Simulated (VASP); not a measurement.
# Zinc-blende CdS: rise of the light-hole to conduction transition energy along Γ–L when the gap widens

I have LDA bands of zinc-blende CdS near Γ, and an r2SCAN-EpsX calculation in the same cell that gives a wider direct gap. Before trusting the new band curvature, which sets the reduced mass and the confinement shift in thin layers, I want to know what the wider gap alone would do to it. So I carry the momentum matrix element over from LDA and predict how fast the transition energy rises from Γ towards L.

| quantity | symbol | value | unit | origin |
| --- | --- | --- | --- | --- |
| direct gap at Γ, LDA | $E_0^{A}$ | 0.8860 | eV | computed [1] |
| first path point along Γ-L | $k_1$ | 0.1037 | 1/Å | computed [1] |
| transition energy from the light-hole to the conduction band at k₁, LDA | $T^{A}(k_1)$ | 1.518 | eV | computed [1] |
| direct gap at Γ, r2SCAN-EpsX | $E_0^{B}$ | 2.504 | eV | computed [2] |
| share of exact exchange in r2SCAN-EpsX, set from the dielectric constant (context) | $a_x$ | 0.15 | – | computed [2] |

[1] Computed: VASP 6.6.1, plane waves and PAW, Kohn-Sham DFT, LDA.

[2] Computed: VASP 6.6.1, plane waves and PAW, Kohn-Sham DFT, r2SCAN-EpsX.

Constants: $\hbar^2/2m_0$ = 3.81 eV Å².

All energies in the table are computed. Starting structures of one or more of the runs came from the Crystallography Open Database.

## Two bands along one line

I start from the k·p Hamiltonian, in which the term $(\hbar/m_0)\,\mathbf{k}\cdot\mathbf{p}$ couples the states at Γ. The conduction state is s-like and the valence top p-like. By symmetry only the p state parallel to $\mathbf{k}$ couples to the s state, and this is the light-hole band. I leave out spin-orbit coupling and keep remote bands only as diagonal terms in $k^2$:

$$H=\begin{pmatrix}E_0 & Pk\\ Pk & 0\end{pmatrix}+\text{diagonal terms in }k^2,\qquad P^2=E_P\,\frac{\hbar^2}{2m_0}.$$

If the diagonal terms of the two bands are alike, they cancel in the difference of the eigenvalues:

$$T(k)=\sqrt{E_0^2+4P^2k^2}.$$

One point on the path then fixes an effective $E_P$:

$$E_P=\frac{T^2-E_0^2}{4\,\hbar^2k^2/2m_0}.$$

For small $k$ the root gives $T-E_0=\hbar^2k^2/2\mu$, with $m_0/\mu=2E_P/E_0$ and $\mu$ the reduced mass of electron and light hole. At constant $E_P$ a wider gap therefore means a heavier mass.

## From the LDA bands to the wider gap

The free-electron energy at $k_1$ is

$$\frac{\hbar^2k_1^2}{2m_0}=3.81\ \text{eV Å}^2\times(0.1037\ \text{Å}^{-1})^2=0.04097\ \text{eV}.$$

The LDA transition energy gives

$$E_P^{A}=\frac{(1.518^2-0.8860^2)\ \text{eV}^2}{4\times0.04097\ \text{eV}}=9.27\ \text{eV}.$$

I keep this value and change only the gap:

$$T^{B}(k_1)=\sqrt{2.504^2+4\times9.27\times0.04097}\ \text{eV}=\sqrt{2.504^2+1.519}\ \text{eV}=2.791\ \text{eV},$$

$$\delta T^{B}=(2.791-2.504)\ \text{eV}\times1000\ \text{meV/eV}=287\ \text{meV}.$$

The value of $k_1$ cancels between the inversion and the prediction, so its rounding does no harm here.

The rival guess is a scissor, which moves the conduction band up rigidly and leaves the LDA rise as it was:

$$\delta T^{sc}=(1.518-0.8860)\ \text{eV}\times1000\ \text{meV/eV}=632\ \text{meV}.$$

The band-edge masses for constant $E_P$ are

$$\mu^{A}=\frac{0.8860}{2\times9.27}\,m_0=0.0478\,m_0,\qquad \mu^{B}=\frac{2.504}{2\times9.27}\,m_0=0.135\,m_0.$$

## Reading the computed bands backwards

The r2SCAN-EpsX bands rise by 452 meV at the same point. I add this to their gap and put the sum into the same inversion with the same $k_1$:

$$E_P^{B}=\frac{\left[(2.504+452/1000)^2-2.504^2\right]\ \text{eV}^2}{4\times0.04097\ \text{eV}}=15.1\ \text{eV}.$$

| step | symbol | value | unit |
| --- | --- | --- | --- |
| free-electron energy at k₁ | $\hbar^2k_1^2/2m_0$ | 0.04097 | eV |
| effective Kane energy, LDA | $E_P^{A}$ | 9.27 | eV |
| predicted transition energy at k₁ | $T^{B}(k_1)$ | 2.791 | eV |
| predicted rise above the gap | $\delta T^{B}$ | 287 | meV |
| rise if the bands were shifted rigidly (scissor) | $\delta T^{sc}$ | 632 | meV |
| reduced band-edge mass, LDA | $\mu^{A}$ | 0.0478 | m₀ |
| reduced band-edge mass at the wider gap, constant E_P | $\mu^{B}$ | 0.135 | m₀ |
| afterwards: effective Kane energy of r2SCAN-EpsX | $E_P^{B}$ | 15.1 | eV |

| quantity | this estimate | held against | unit | estimate less reference |
| --- | --- | --- | --- | --- |
| rise of the transition energy, constant E_P | 287 | 452 (a) | meV | −165 (−37 %) |
| rise of the transition energy, scissor | 632 | 452 (a) | meV | +180 (+40 %) |

(a) Full calculation, as in [2].

## What the miss says

Constant $E_P$ falls 165 meV short and the scissor overshoots by 180 meV. Put through the same inversion at $k_1$, an unchanged rise would require $E_P$ to grow by a factor of about 2.3. The computed bands ask for about 1.6. The effective $E_P$ of r2SCAN-EpsX is thus larger than that of LDA, but by less than a rigid shift implies.

Part of this increase need not be a change of the matrix element. Suppose the diagonal terms differ by $D\,\hbar^2k^2/2m_0$, with the same $D$ in both calculations. Then $E_0$ in the root becomes $E_0+D\,\hbar^2k^2/2m_0$, and the inversion returns

$$E_P^{\text{eff}}=E_P+\frac{D E_0}{2}+\frac{D^2}{4}\,\frac{\hbar^2k^2}{2m_0}.$$

The middle term grows with the gap. To explain the whole increase of nearly 6 eV, $D$ would have to be about 7. Higher p-like conduction states push the light hole down along Γ–L, which raises $D$. In a crystal without inversion symmetry they also push the s-like conduction state down, which lowers it. One point on the path does not fix $D$, so this estimate leaves open how much of the increase comes from remote bands.

The potential itself is another likely source. Exact exchange, with a share of 0.15, is non-local, and the meta-GGA part is non-multiplicative. Both add to the velocity beyond $\mathbf{p}/m_0$, and a larger effective $E_P$ is the expected sign. The states at Γ can change as well, and with them the momentum matrix element itself. I cannot separate these contributions from the two transition energies alone. The effective $E_P$ contains all of them, so 15.1 eV describes the bands and is not a momentum matrix element to be put into an absorption strength.

The reference has a weakness too. Its path points were added with zero weight to a coarse 4×4×4 self-consistent mesh. Cutting off the Coulomb kernel in real space keeps the singular term away from them, but the mesh still limits their accuracy, by an amount I do not know.

## Use for a thin layer

In a layer with hard walls and its normal along [111], the lowest state has $k=\pi/L$, where $L$ is the thickness. The point $k_1$ then belongs to a layer about 3 nm thick, and the rise is the confinement shift of the light-hole transition, before exciton binding and leakage into the barriers.

At the wider gap the rise goes nearly as $1/L^2$. Choosing a thickness to within a tenth therefore allows an error of about a fifth in the rise. Neither simple estimate meets that: judged by the r2SCAN-EpsX bands, constant $E_P$ would make the layer about a fifth too thin for a wanted shift. I would use $E_P^{B}$ instead, which lowers the band-edge mass to roughly $0.08\,m_0$. For a mass measured very close to Γ, spin-orbit coupling must be put back first: it is small in CdS, but there it remixes the p states.

Wall times in the study that this comes from, which may hold more runs than are used here (VASP, CdS, 2 atoms), on shared hosts:

| run | level | k-mesh | cutoff | hardware | wall time |
| --- | --- | --- | --- | --- | --- |
| SCF and bands | LDA | 6×6×6 | 350 eV | 4 MPI ranks of AMD EPYC 9R45 (Zen 5) | 5.8 s |
| relaxation of atoms | LDA | 6×6×6 | 350 eV | 4 MPI ranks of Intel Xeon 6975P-C (Granite Rapids) | 3.2 s |
| SCF and bands | – | 4×4×4 | 357 eV | 4 MPI ranks of Intel Xeon 6975P-C (Granite Rapids) | 3.2 min |
